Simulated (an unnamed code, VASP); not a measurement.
## Cross-check of Ga48O71 (V_O) between VASP and the unnamed code

Aim: how closely do two programs agree when they are given the same cell, functional and k mesh? Of the first pair: The structure shown is the start of the unnamed-code relaxation below; VASP solves that cell, so the two are compared at the walk's first step.

Main program and level: unnamed code; plane waves, with VASP 6.6.1 beside it; PBEsol.

## 1. The starting structure

The cell holds 119 atoms: 48 Ga and 71 O. Its edges and angles: a = 12.278 Å, b = 9.142 Å, c = 11.621 Å, α = 90.0°, β = 103.7°, γ = 90.0°. It derives from Ga2O3 (Ga2O3 (C2/m)). Nearest the centre at fractional (0.665, 0.500, 0.555): Ga24 at 1.81 Å, Ga28 at 1.95 Å, Ga44 at 1.97 Å, O92 at 2.57 Å, O110 at 2.82 Å, O113 at 2.87 Å, O90 at 2.88 Å, O87 at 2.88 Å. The cell carries charge +1.

## 2. The unnamed code: relaxation, PBEsol

The unnamed code runs on its PAW soft_1 files.

The two programs are compared at the cell with which this relaxation starts, whose forces are those of its first step.

File input.yaml:

```yaml
crystal:
  lattice:
    - [12.2779582, 0.0, 0.00786887]
    - [0.0, 3.0472982, 0.0]
    - [-1.38022688, 0.0, 5.64395761]
  atoms:
    - { symbol: Ga, position: [0.341276, 0.0, 0.68544] }
    - { symbol: Ga, position: [0.841276, 0.5, 0.68544] }
    - { symbol: Ga, position: [0.158724, 0.5, 0.31456] }
    - { symbol: Ga, position: [0.658724, 0.0, 0.31456] }
    - { symbol: Ga, position: [0.409492, 0.5, 0.204603] }
    - { symbol: Ga, position: [0.909492, 0.0, 0.204603] }
    - { symbol: Ga, position: [0.090508, 0.0, 0.795397] }
    - { symbol: Ga, position: [0.590508, 0.5, 0.795397] }
    - { symbol: O, position: [0.003788, 0.5, 0.744085] }
    - { symbol: O, position: [0.503788, 0.0, 0.744085] }
    - { symbol: O, position: [0.496212, 0.0, 0.255915] }
    - { symbol: O, position: [0.996212, 0.5, 0.255915] }
    - { symbol: O, position: [0.326787, 0.5, 0.437239] }
    - { symbol: O, position: [0.826787, 0.0, 0.437239] }
    - { symbol: O, position: [0.173213, 0.0, 0.562761] }
    - { symbol: O, position: [0.673213, 0.5, 0.562761] }
    - { symbol: O, position: [0.165274, 0.0, 0.109527] }
    - { symbol: O, position: [0.665274, 0.5, 0.109527] }
    - { symbol: O, position: [0.334726, 0.5, 0.890473] }
    - { symbol: O, position: [0.834726, 0.0, 0.890473] }
  supercell: [1, 3, 2]
  defects: [{ vacancy: 77 }]
total_charge: 1
basis:
  ecutwfc: 420
  xc_grid: 2
hamiltonian:
  xc: pbesol
  pseudopotentials: { kind: paw, paw: { folder: soft_1 }, xc_functional: pbe }
kpoints:
  mp_grid: { grid: [1, 1, 1], shift: [0.25, 0.25, 0.25] }
magnetization:
  spin_polarized: true
  initial_magnetization: 1
  spin_locking: { lock_magnetization: hard }
scf:
  occupations: { method: fixed }
  max_iter: 100
output:
  forces: true
  charged_corrections:
    epsilon: [4.1, 4.2, 4.21]
    static_epsilon: [[11.09, 0.0, -0.77], [0.0, 10.92, 0.0], [-0.77, 0.0, 13.61]]
    defect_position: [0.665274, 0.5, 0.554763]
relax:
  f_tol: 0.015
  max_steps: 60
  random_displacement: { amplitude: 0.04, seed: 829 }
checkpoint:
  write: "../qp1_M1.relax.run"
  compress: false
  write_wavefunctions: true
  write_every: 100000
```

The run is started by

```sh
> dft run input.yaml --threads 32 --pin off --max-ram 84787MiB --backend cuda --events-out ev --progress --plain --runs-dir out --max-vram 78GiB
```

Numbers of over 12 decimals in the logs are rounded to 6 here.

What it wrote:

```text
Engine: dft, aarch64-unknown-linux-gnu
Pseudopotentials: kind: paw
Pseudopotential: Ga, paw, valence charge 13, recommended cutoff 420 eV (normal), soft_1/Ga.paw
Pseudopotential: O, paw, valence charge 6, recommended cutoff 420 eV (normal), soft_1/O.paw
Functional definition: PBEsol
  exchange = pbesol_x
  correlation = pbesol_c
[...]
Crystal: 119 atoms, lattice volume = 1267.197 Å³
Basis set: ecut = 420 eV, 24771 PW (Γ), exchange–correlation on 180×128×160 points (8 copies of the dense FFT grid, shifted against one another)
Bands: 644, of which v1, the nominal top of the filled ones, is band 525 counted from 1 (524 counted from 0)
Symmetry: 1 space group operations
k-points: 1
Non-local potential: Ga, projectors of the file, l = 0: 2, l = 1: 2, l = 2: 3, l = 3: 1
Non-local potential: O, projectors of the file, l = 0: 2, l = 1: 2, l = 2: 1
PAW form: soft (Blöchl's): semilocal exchange-correlation on the pseudo side does not see the compensation charge
PAW frozen core: Ga, regenerated for the run's functional, and the local potential with it (the file was generated under x = pbe(κ = 0.804, μ = 0.219515), c = pbe(β = 0.066725))
PAW frozen core: O, regenerated for the run's functional, and the local potential with it (the file was generated under x = pbe(κ = 0.804, μ = 0.219515), c = pbe(β = 0.066725))
PAW one-centre angular grid: Ga, 590 points (default); XC on 64 Gauss nodes
PAW one-centre angular grid: O, 110 points (default); XC on 64 Gauss nodes
Initial density: superposition of atomic densities (chi_scale 0.1, normalization cell, long waves kept (reshape's long-wave potential 0.36 eV rms))
Starting moments: Σ|m| = 1 μB on 119 of 119 sites
Initial wavefunctions: pseudopotential atomic-orbital guess
[...]
Functional: x = pbesol(κ = 0.804, μ = 0.123457), c = pbesol(β = 0.046)
SCF iter   1: F=—  HF=-219575.634930 eV  |Δ(HF+E_count)|=         —  Δρ=5.99e-2 (↑5.85e-2 ↓5.99e-2)  dr2=8.09e1  dr2_m=6.92e-2  M=1.000 μB ∫|m|=1.059 μB  Hψ=3314
preconditioner: auto → Resta (q_TF=auto, 2.644 Å⁻¹)  ε∞=4.3  [insulator: Δε(μ)=0.859 eV  Ē_g=18.650 eV  n_scr=386 (ndim 8)  ℏωp=33.8 eV  f_vac=0.001  ε∞_Penn≈4.3]
spin=Collinear: Resta preconditioning applied to the charge; magnetization (m = ρ↑ − ρ↓) channel mixes plain (no charge-response kernel on spin).
SCF iter   2: F=—  HF=-219560.371819 eV  |Δ(HF+E_count)|=    1.53e1  Δρ=3.98e-2 (↑3.88e-2 ↓3.98e-2)  dr2=3.61e1  dr2_m=3.57e-2  M=1.000 μB ∫|m|=1.061 μB  Hψ=2100
[...]
SCF iter  10: F=-219546.767520 eV  HF=-219546.767522 eV  |Δ(HF+E_count)|=   5.08e-7  Δρ=9.90e-6 (↑9.68e-6 ↓9.90e-6)  dr2=3.72e-6  dr2_m=3.12e-9  M=1.000 μB ∫|m|=1.068 μB  Hψ=3394
SCF 1 converged in 10 iterations: F = -219546.767520 eV  dr2 = 3.72e-6
  greatest PAW one-centre occupation: 0.998 electrons in one spin orbital (limit 2), on the Ga atom at site 43 (counted from 0), in its partial waves of l = 2
relax step   1: F+E_penalty+E_count = -219546.76751971 eV  Δ(F+E_penalty+E_count) = +0.000e0 eV  max|allowed force component| = 1.847e0 eV/Å  Δτ_max = 0.0000 Å  (10 SCF iters, dr2 threshold 5.63e-6 eV, accepted)
[...]
relax step   2: F+E_penalty+E_count = -219548.39016254 eV  Δ(F+E_penalty+E_count) = -1.623e0 eV  max|allowed force component| = 9.313e-1 eV/Å  Δτ_max = 0.1026 Å  (6 SCF iters, dr2 threshold 1.00e-4 eV, accepted)
[...]
relax step   3: F+E_penalty+E_count = -219548.95253102 eV  Δ(F+E_penalty+E_count) = -5.624e-1 eV  max|allowed force component| = 1.582e0 eV/Å  Δτ_max = 0.2000 Å  (7 SCF iters, dr2 threshold 5.42e-5 eV, accepted)
[...]
relax step   4: F+E_penalty+E_count = -219549.12037635 eV  Δ(F+E_penalty+E_count) = -1.678e-1 eV  max|allowed force component| = 1.483e-1 eV/Å  Δτ_max = 0.1361 Å  (6 SCF iters, dr2 threshold 1.00e-4 eV, accepted)
[...]
relax step   5: F+E_penalty+E_count = -219549.12498201 eV  Δ(F+E_penalty+E_count) = -4.606e-3 eV  max|allowed force component| = 3.026e-2 eV/Å  Δτ_max = 0.0171 Å  (6 SCF iters, dr2 threshold 1.38e-6 eV, accepted)
[...]
relax step   6: F+E_penalty+E_count = -219549.12518458 eV  Δ(F+E_penalty+E_count) = -2.026e-4 eV  max|allowed force component| = 2.440e-3 eV/Å  Δτ_max = 0.0031 Å  (5 SCF iters, accepted)
[...]
NSCF: frozen V_eff on 1 k-points
the band table was solved once a step of the walk had ended and its energy, with any forces and stress, was formed, with the checks that follow a solve (5352 applications of the Hamiltonian). They found nothing against the state; the energy, forces and stress were not computed again (output.eigenvalues in the input reference)
SCF converged after 5 iterations
Magnetization: 1.0000 μB (525.0000 up, 524.0000 down)
Absolute magnetization: 1.0618 μB (∫|ρ↑−ρ↓|, with the PAW one-centre terms)
Spin contamination: 0.0019 ħ² per cell (⟨S²⟩ above its minimum at these occupations)
Per-site moments (μB) at R_I (Å): [(7.885223228509717e-5, 0.803926), (0.000456602, 0.799934), (6.990503892957185e-5, 0.802635), (9.774728938783199e-5, 0.800333), (3.2055537745574697e-5, 0.758989), (1.7159735669455834e-5, 0.758822), (0.000147453, 0.758875), (-6.4056068865903285e-6, 0.759961), (0.000870227, 0.76
Free energy (F): -219549.125185 eV
Harris-Foulkes:  -219549.125185 eV  (|F-HF|=5.37e-8)
Internal energy: -219549.125185 eV  (E = F + TS)
E sigma→0 (E₀):  -219549.125185 eV
Fermi energy:    9.287168 (↑ 9.287168, ↓ 7.803795) eV
--- Per-component energies (eV) ---
  E_band       = -1482.590442
  E_kinetic    = 17329.856668
  E_local      = -84585.291469  (includes V_loc(G=0)·N_el)
  E_nonlocal   = -392.024746
  E_hartree    = 49299.337870
  E_xc         = -7957.123555
  E_vxc        = -9046.537684  (∫ρ·V_xc dr)
  E_paw        = -105293.050113  (= ΣΔE_a)
  E_vpaw       = -23387.302485  (= ΣTr[D̂ρ^β])
  E_aug_tail   = 0.043673  (compensation charges beyond the density's cutoff)
  E_ewald      = -87994.801952
  E_core_change = 43.928439  (= ΣΔE_core)
  E_smearing   = -0.000000  (= −TS)
  E_closure    = 0.000000  (closes the sum)
  E_deformation_potential = 16.966714  (in the stress; not in F)
  Σ components = -219549.125185   (vs F -219549.125185, Δ=0.00e0)
--- Forces (eV/Å), atoms counted from 1 ---
  atom   1  Ga     0.00009005     0.00007509    -0.00036328
  atom   2  Ga    -0.00087404    -0.00054906     0.00126451
  atom   3  Ga     0.00003319     0.00047593     0.00005113
  atom   4  Ga    -0.00029064     0.00004357     0.00090270
  atom   5  Ga    -0.00020910    -0.00002775     0.00072654
  atom   6  Ga    -0.00041458     0.00002737    -0.00030987
  [... 113 more lines of this table ...]
  max |Σ_I F_I| component: 5.30e-5 eV/Å
--- Charged-cell corrections in eV (Makov–Payne, q = +1.000 e, ε = [[11.090, 0.000, -0.770], [0.000, 10.920, 0.000], [-0.770, 0.000, 13.610]]) ---
  F (periodic)     = -219549.125185  (uncorrected; the corrections below are reported, never added to it)
  E_corr1          = +0.157207  (monopole, q²α_M/2ε̄L, of the cell on which ε is isotropic)
  F Makov-Payne    = -219548.967977  (F + E_corr1; no measured alignment; for a localised charge, not one spread in a band: unchecked)
  no potential alignment in this run, which stands beside a crystal: run the host's input off dft write-host-input, and read the two finished runs by dft place-levels (neither reads a slab, a wire or a sheet, whose cell leaves a vacuum)
--- Band table (eV) ---
  k-point 0 ↑: bands = ["-10.9480", "-10.7516", "-10.6956", "-10.6078", "-10.5233", "-10.4068", "-10.3550", "-10.2711", "-10.2111", "-10.2081", "-10.1519", "-10.0822", "-10.0442", "-9.9972", "-9.9930"
  k-point 0 ↓: bands = ["-10.9395", "-10.7436", "-10.6900", "-10.5980", "-10.5165", "-10.3982", "-10.3491", "-10.2650", "-10.2012", "-10.1972", "-10.1415", "-10.0738", "-10.0372", "-9.9890", "-9.9799"
--- Relaxed structure (6 steps of the walk, 6 accepted, 0 SCFs on fresh bases) ---
  F+E_penalty+E_count = -219549.12518458 eV   max|allowed force component| = 2.440e-3 eV/Å
  atoms:
    - { symbol: Ga, position: [0.341594, 0.000157802, 0.342409] }
    - { symbol: Ga, position: [0.840924, 0.166816, 0.343584] }
    - { symbol: Ga, position: [0.158778, 0.166935, 0.157261] }
    - { symbol: Ga, position: [0.658807, 0.000164524, 0.160024] }
    - { symbol: Ga, position: [0.409556, 0.166854, 0.102451] }
    - { symbol: Ga, position: [0.910423, 0.000160733, 0.105411] }
  [... 113 more lines of this table ...]
```

Run time: 8.5 s. Hardware: 1 × NVIDIA GB200 (shared by up to 2 runs) with 32 threads of Arm Neoverse V2, shared host; peak memory 2.9 GiB.

The column dr2 measures how far the density is from self-consistency, as an energy; F and HF (Harris–Foulkes) agree once it is small.

## 3. VASP: single point, PBEsol, start cell, pair 1

The same cell, functional and mesh now go to VASP, with its own data sets.

Lines of VASP's logs that name or quote its potential files are left out.

File INCAR:

```
SYSTEM = Ga48O71
PREC = Accurate
ENCUT = 520
EDIFF = 1E-06
NELM = 200
ISMEAR = 0
SIGMA = 0.01
LREAL = Auto
ALGO = Normal
GGA = PS
NELECT = 1049
NBANDS = 608
ISPIN = 2
MAGMOM = 0 0 0 0 0 0 0 -0 0 0 0 0 0 0 0 0 0 -0 0 0 0 0 0 0.05 0 -0 0 0.01 0 -0 0 0 0 0 0 0 0 0 0 0 0 0 0 0.01 0 -0 0 0 0 0 0 0 0 0 0 0 0 0 0 0 0 0 0 0 0 0 0 -0 0 0.01 0 0 0 0.06 0 0 0 0 0 0.03 0 0 0 0.01 0 0 0.01 0 0 0.01 0 0.02 0 0 0 0 0.06 0 0 0 0 0 0 0 0 0 0.01 0 0 0.01 0 0 0.01 0 -0 0 0.01 0 0
LORBIT = 11
LWAVE = .FALSE.
LCHARG = .FALSE.
ISIF = 2
ISYM = 0
NUPDOWN = 1
LASPH = .TRUE.
GGA_COMPAT = .FALSE.
NCORE = 4
```

File POSCAR:

```
Ga48O71
1.0
   12.2779581966      0.0000000000      0.0078688676
    0.0000000000      9.1418946025      0.0000000000
   -2.7604537593      0.0000000000     11.2879152185
Ga O
48 71
Direct
    0.3388330596      0.9980310427      0.3438485932
    0.8419814264      0.1647360931      0.3458897843
[... 5 atom lines left out ...]
    0.5893542998      0.1685646211      0.3945247960
[... 1 atom line left out ...]
    0.8399445967      0.1706429649      0.8418198049
[... 1 atom line left out ...]
    0.6579130159      0.0007657056      0.6603365480
    0.4082508864      0.1685646211      0.6047872788
[... 3 atom lines left out ...]
    0.3423710002      0.3368010827      0.3447320300
    0.8438956283      0.4983649668      0.3417247049
[... 1 atom line left out ...]
    0.6585433926      0.3329725546      0.1606867144
[... 3 atom lines left out ...]
    0.5919716103      0.5026310409      0.4003699325
[... 1 atom line left out ...]
    0.8420981592      0.5042718387      0.8427042068
[... 1 atom line left out ...]
    0.6605189040      0.3350508984      0.6603347314
    0.4120981992      0.5013184027      0.6048731871
    0.9070391010      0.3337382602      0.5993899226
[... 1 atom line left out ...]
    0.5888583842      0.4979274207      0.8998443162
    0.3437532179      0.6675859070      0.3410988634
    0.8442921457      0.8351660495      0.3438505961
[... 1 atom line left out ...]
    0.6610767239      0.6695548643      0.1589131421
[... 3 atom lines left out ...]
    0.5908603261      0.8374631663      0.3986874911
[... 1 atom line left out ...]
    0.8380499245      0.8323220001      0.8420868967
[... 1 atom line left out ...]
    0.6563835242      0.6697736373      0.6567940015
    0.4121177290      0.8324313866      0.6009751995
    0.9088399112      0.6708675025      0.6016034252
[... 9 atom lines left out ...]
    0.6752922903      0.1687833942      0.2797404262
[... 11 atom lines left out ...]
    0.6705070040      0.1690021672      0.7797475175
[... 1 atom line left out ...]
    0.6623274612      0.1677989155      0.5553539437
[... 3 atom lines left out ...]
    0.5066442193      0.3310035973      0.3729664161
[... 5 atom lines left out ...]
    0.6698959560      0.4995682185      0.2800099590
[... 2 atom lines left out ...]
    0.3329758828      0.4963960095      0.4442255066
    0.8348540331      0.3304566648      0.4478622089
    0.0058408651      0.4971617151      0.8740280068
    0.5063107868      0.3352696715      0.8742992587
    0.4968626540      0.3308942108      0.6308596509
    0.9995003417      0.5005526971      0.6291804046
[... 1 atom line left out ...]
    0.8295347383      0.3335194872      0.7212556387
[... 1 atom line left out ...]
    0.6740772873      0.4997869915      0.7782389932
[... 2 atom lines left out ...]
    0.8354849957      0.3301285052      0.9476883439
[... 1 atom line left out ...]
    0.5034046135      0.6637573790      0.3694250617
[... 5 atom lines left out ...]
    0.6704571169      0.8354942090      0.2817813742
[... 3 atom lines left out ...]
    0.8380189217      0.6656169497      0.4459996060
[... 1 atom line left out ...]
    0.5008923775      0.6687891587      0.8708480135
    0.4978213379      0.6637573790      0.6264294666
[... 2 atom lines left out ...]
    0.8301136535      0.6672577475      0.7194834288
[... 1 atom line left out ...]
    0.6747814015      0.8302436563      0.7799217184
[... 1 atom line left out ...]
    0.6622079734      0.8317750675      0.5548224851
[... 1 atom line left out ...]
    0.8367477256      0.6687891587      0.9435237187
```

File KPOINTS:

```
Points of the shifted mesh
1
Reciprocal
 0.2500000000  0.2500000000  0.2500000000 1
```

Potentials, in the order of the species: Ga_d and O (PBE family, release 64).

The run is started by

```sh
> mpirun -np 16 vasp_std
```

What it wrote:

```text
[banner, memory and clock lines left out]
running   16 mpi-ranks, on    1 nodes
[...]
|                                                                             |
|               ----> ADVICE to this user running VASP <----                  |
|                                                                             |
|     You enforced a specific xc type in the INCAR file but a different       |
|     [... a line on the potential file left out ...]
|     I HOPE YOU KNOW WHAT YOU ARE DOING!                                     |
|                                                                             |

 LDA part: xc-table for (Slater+PW92), standard interpolation
 POSCAR, INCAR and KPOINTS ok, starting setup
[...]
entering main loop
       N       E                     dE             d eps       ncg     rms          rms(c)
DAV:   1     0.243912065886E+05    0.24391E+05   -0.34721E+05  2432   0.317E+03
DAV:   2     0.550752821075E+04   -0.18884E+05   -0.17978E+05  2432   0.948E+02
DAV:   3    -0.327467158133E+02   -0.55403E+04   -0.52480E+04  3024   0.358E+02
DAV:   4    -0.792022113850E+03   -0.75928E+03   -0.74334E+03  2896   0.138E+02
DAV:   5    -0.855616511205E+03   -0.63594E+02   -0.63086E+02  3600   0.426E+01BRMIX: very serious problems
 the old and the new charge density differ
 old charge density:  1050.00000 new 1049.00000
    0.556E+01
DAV:   6    -0.758635172407E+03    0.96981E+02   -0.38183E+02  4320   0.678E+01    0.167E+01
DAV:   7    -0.761131903504E+03   -0.24967E+01   -0.50825E+01  2776   0.120E+01    0.120E+01
DAV:   8    -0.760222359469E+03    0.90954E+00   -0.86799E+00  3256   0.178E+01    0.340E+00
DAV:   9    -0.760013684897E+03    0.20867E+00   -0.25772E+00  2896   0.897E+00    0.194E+00
[...]
DAV:  19    -0.760031901659E+03   -0.37477E-05   -0.57478E-05  3416   0.267E-02    0.631E-03
DAV:  20    -0.760031901940E+03   -0.28106E-06   -0.10821E-05  2464   0.142E-02    0.356E-03
DAV:  21    -0.760031901751E+03    0.18923E-06   -0.57033E-06  1968   0.100E-02
   1 F= -.76003190E+03 E0= -.76003190E+03  d E =-.634515E-24  mag=     1.0000
```

Parts of OUTCAR (step 3):

```text
 magnetization (x)
# of ion       s       p       d       tot
------------------------------------------
    1       -0.000  -0.000   0.000  -0.000
    2        0.000   0.000   0.000   0.001
    3       -0.000   0.000   0.000   0.000
    4        0.000  -0.000   0.000   0.000
    5       -0.000  -0.000   0.000  -0.000
    6       -0.000  -0.000   0.000  -0.000
[...]
117        0.001   0.017   0.000   0.018
  118        0.000   0.001   0.000   0.001
  119        0.000   0.001   0.000   0.001
--------------------------------------------------
tot          0.099   0.488   0.041   0.628
```

The cell is charged against a uniform background.

The run ends at a pressure of -0.57 GPa, with forces up to 2.0 eV/Å.

## 4. Comparison

Known differences besides the potentials themselves: VASP starts from the moments at which the unnamed code ended; fixed occupations in the unnamed code, narrow Gaussian smearing in VASP; the cutoff is 420 eV in the unnamed code and 520 eV in VASP (PREC = Accurate, projectors in real space); the unnamed code makes its cores anew for this functional, VASP keeps those of its PBE data sets. Total energies have different zeros and are not compared.

Forces on 9 of the 119 atoms, those with the largest forces and the largest differences (eV/Å; atoms numbered as in POSCAR):

| atom | unnamed code x, y, z | VASP x, y, z |
| --- | --- | --- |
| Ga5 | -0.046, -0.978, 1.329 | -0.047, -0.987, 1.323 |
| Ga7 | -0.804, 0.576, 1.266 | -0.806, 0.561, 1.266 |
| Ga21 | -0.654, 1.847, -0.132 | -0.653, 1.846, -0.146 |
| Ga28 | -0.559, -1.673, 0.570 | -0.571, -1.659, 0.538 |
| Ga30 | 1.400, -0.009, 1.400 | 1.403, -0.004, 1.393 |
| O65 | 0.437, -0.052, 0.482 | 0.465, -0.052, 0.462 |
| O67 | -0.195, 0.367, -0.133 | -0.222, 0.369, -0.116 |
| O75 | 1.095, -1.284, 0.375 | 1.086, -1.276, 0.376 |
| O88 | -1.784, 0.195, -0.464 | -1.788, 0.197, -0.462 |

The forces differ by 10 meV/Å r.m.s., which is 1.8 % of the r.m.s. force of 0.593 eV/Å (both taken over all components). Moments aren't recorded for both runs of this pair, so they may hold unlike magnetic states. The cell carries a charge of +1 e against a uniform background, so its pressure also hangs on how the neutralising background is counted, and in a defect's cell a gap may be the spacing between its levels.

## 5. The unnamed code: relaxation, PBEsol

This run makes the geometry at which the two programs are then compared.

The structure compared here is the end of the unnamed-code relaxation.

This is the run of step 2 again, met here at its other cell.

(Continued in part 2 of 2.)

[Lines on the potential files, build, host, timing and source positions are cut from VASP's logs without a mark.]

[Logs are printed without paths, hosts, clocks, repeated set-up lines and the standing remarks that a program may print on its own settings, such as how far it seeks lower states.]

[Hosts, paths, dates, database ids (printed as entryN), source tags and the programs' standing remarks are cut or masked in the printed files.]

[VASP runs that did not converge can be left out without a line of their own.]
